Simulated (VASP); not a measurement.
## A VASP study of Fe5SiB2 (rev-vdW-DF2): structure first, properties next

What structure and properties does rev-vdW-DF2 give Fe5SiB2, and how near are they to the measured ones? The steps: full relaxation (rev-vdW-DF2), second relaxation, single point with fields (rev-vdW-DF2), bands along the symmetry lines (rev-vdW-DF2), total and projected DOS (rev-vdW-DF2), field gradients at the nuclei (rev-vdW-DF2) and independent-particle dielectric function (rev-vdW-DF2). The start is a computed cell from the Materials Project.

Calculated with VASP 6.6.1; rev-vdW-DF2, spin-polarised from a ferromagnetic start; plane waves and PAW (Fe, Si, B).

Experimental background.

For Fe5SiB2, tetragonal Cr5B3 type (solid-state reacted polycrystal, 20 K), “Magnetic and structural properties of ferromagnetic Fe5PB2 and Fe5SiB2 and effects of Co and Mn substitutions” (2015, arxiv:1509.02544) gives, by powder XRD, Rietveld: lattice constant a (a at 20 K) 5.5412 ± 0.0001 Å [below the spin reorientation near 170 K]; lattice constant c (c at 20 K) 10.339 ± 0.0002 Å [below the spin reorientation near 170 K; c shows negative thermal expansion].

## Step 1: The starting structure

Before any relaxation, the start is as follows. The structure is tetragonal, space group I4/mcm (No. 140). The conventional cell has a = 5.510 Å, b = 5.510 Å, c = 10.280 Å, α = 90.00°, β = 90.00°, γ = 90.00°. Fe has 3 B at 2.14 to 2.16 Å and 2 Si at 2.36 Å nearest. Nearest to Fe lie 4 B at 2.20 Å and 8 Fe at 2.48 Å and 2 Si at 2.57 Å. Nearest to Si lie 10 Fe at 2.36 to 2.57 Å. Nearest to B lie 1 B at 1.86 Å and 8 Fe at 2.14 to 2.20 Å. Farther neighbours are not listed.

## Step 2: Full relaxation (rev-vdW-DF2)

The start need not lie at this functional's minimum. ISIF = 3 frees volume, shape and positions, and EDIFFG sets the threshold on forces and stress at which the search stops. rev-vdW-DF2 revises the exchange of vdW-DF2 for solids. LUSE_VDW switches on a nonlocal correlation term for dispersion.

File INCAR:

```
SYSTEM = Fe5SiB2
PREC = Accurate
ENCUT = 420
EDIFF = 1E-06
NELM = 100
ISMEAR = 1
SIGMA = 0.2
LREAL = .FALSE.
ALGO = Normal
GGA = MK
AGGAC = 0
LUSE_VDW = .TRUE.
PARAM1 = 0.1234
PARAM2 = 0.711357
ZAB_VDW = -1.8867
LASPH = .TRUE.
NBANDS = 92
ISPIN = 2
MAGMOM = 3 3 3 3 3 3 3 3 3 3 0 0 0 0 0 0
LMAXMIX = 4
LORBIT = 11
LWAVE = .FALSE.
LCHARG = .FALSE.
KPAR = 8
IBRION = 2
NSW = 60
ISIF = 3
EDIFFG = -0.01
```

File POSCAR:

```
Fe5SiB2
1.0
   -2.7547555000      2.7547555000      5.1397690000
    2.7547555000     -2.7547555000      5.1397690000
    2.7547555000      2.7547555000     -5.1397690000
Fe Si B
10 2 4
Direct
    0.5326680000      0.0326680000      0.8377270000
    0.1949410000      0.6949410000      0.1622730000
    0.0326680000      0.1949410000      0.5000000000
    0.6949410000      0.5326680000      0.5000000000
    0.4673320000      0.9673320000      0.1622730000
    0.8050590000      0.3050590000      0.8377270000
    0.9673320000      0.8050590000      0.5000000000
    0.3050590000      0.4673320000      0.5000000000
    0.5000000000      0.5000000000      0.0000000000
    0.0000000000      0.0000000000      0.0000000000
    0.2500000000      0.2500000000      0.0000000000
    0.7500000000      0.7500000000      0.0000000000
    0.8804470000      0.3804470000      0.2608940000
    0.1195530000      0.6195530000      0.7391060000
    0.3804470000      0.1195530000      0.5000000000
    0.6195530000      0.8804470000      0.5000000000
```

File KPOINTS:

```
Automatic mesh
0
Gamma
6 6 6
0 0 0
```

The projector-augmented-wave data sets are Fe, Si and B (PBE family, release 64).

Run with:

```console
mpirun -np 8 vasp_std
```

Then come: second relaxation; single point with fields (rev-vdW-DF2); bands along the symmetry lines (rev-vdW-DF2); total and projected DOS (rev-vdW-DF2); field gradients at the nuclei (rev-vdW-DF2); independent-particle dielectric function (rev-vdW-DF2).

Before running: what should come out for the relaxed volume and largest site moment (9×9×9 mesh)?

With rev-vdW-DF2, Fe5SiB2 relaxes to 9.538 Å³/atom in space group I4/mcm, comes out as a metal and keeps moments of up to 1.89 μB (9×9×9 mesh). Bands along the symmetry lines (rev-vdW-DF2), spin up: Of the bands kept, 2 cross the Fermi level on this path. Bands along the symmetry lines (rev-vdW-DF2), spin down: Spin down: Of the bands kept, 7 cross the Fermi level on this path.

| Item | Value |
| --- | --- |
| relaxed volume | 9.538 Å³/atom |
| moment of the cell (9×9×9 mesh) | 15.8 μB |
| largest site moment (9×9×9 mesh) | 1.89 μB on Fe9 |
| band gap | none, a metal |
| largest field gradient Vzz | 40.45 V/Å² on Fe1 |

Only the typed magnetic starts were tried, so the magnetic ground state may differ and with it the other results. No search among competing phases was made, and a listed structure need not be the one stable at ambient conditions. All values are for a static lattice at zero temperature.

Computed beside measured:

| quantity | measured | rev-vdW-DF2 |
| --- | --- | --- |
| lattice constant a (Å) | 5.5412 | 5.470 (-1.3 %) |
| lattice constant c (Å) | 10.339 | 10.199 (-1.4 %) |

Measured values from arxiv:1509.02544 (2015).

**Verdict.** The lattice constant a is off by -1.3 %. The lattice constant c is off by -1.4 %. The magnetic state of these runs (an ordered one) need not be that of the sample, so the match is not graded. Zero-point motion and thermal expansion (measured at up to 20 K) are not in the computed lattice constants.

Wall times in the study that this comes from, which may hold more runs than are used here (VASP, rev-vdW-DF2, spin-polarised, Fe5SiB2, 16 atoms, cutoff 420 eV), all on 8 MPI ranks of Intel Xeon 6975P-C (Granite Rapids), shared host:

| run | k-mesh | runs | wall time |
| --- | --- | --- | --- |
| cell relaxation | 6×6×6 | 2 | 4.1 to 22 min each |
| SCF | 6×6×6 | 1 | 1.7 min |
| SCF and bands | 6×6×6 | 1 | 10 min |
| SCF and DOS | 9×9×9 | 1 | 9.3 min |
| SCF and field gradients | 6×6×6 | 1 | 6.7 min |
| SCF and optical response | 9×9×9 | 1 | 14 min |

[Lines on the potential files, build, host, timing and source positions are cut from VASP's logs without a mark.]

[Logs are printed without paths, hosts, clocks, repeated set-up lines and the standing remarks that a program may print on its own settings, such as how far it seeks lower states.]

[Hosts, paths, dates, database ids (printed as entryN), source tags and the programs' standing remarks are cut or masked in the printed files.]

[A measured line is paired with the nearest computed mode of its activity, which favours agreement.]

[In band tables of VASP the shares of atoms and orbitals are scaled to a sum of 1 inside the atoms' spheres.]
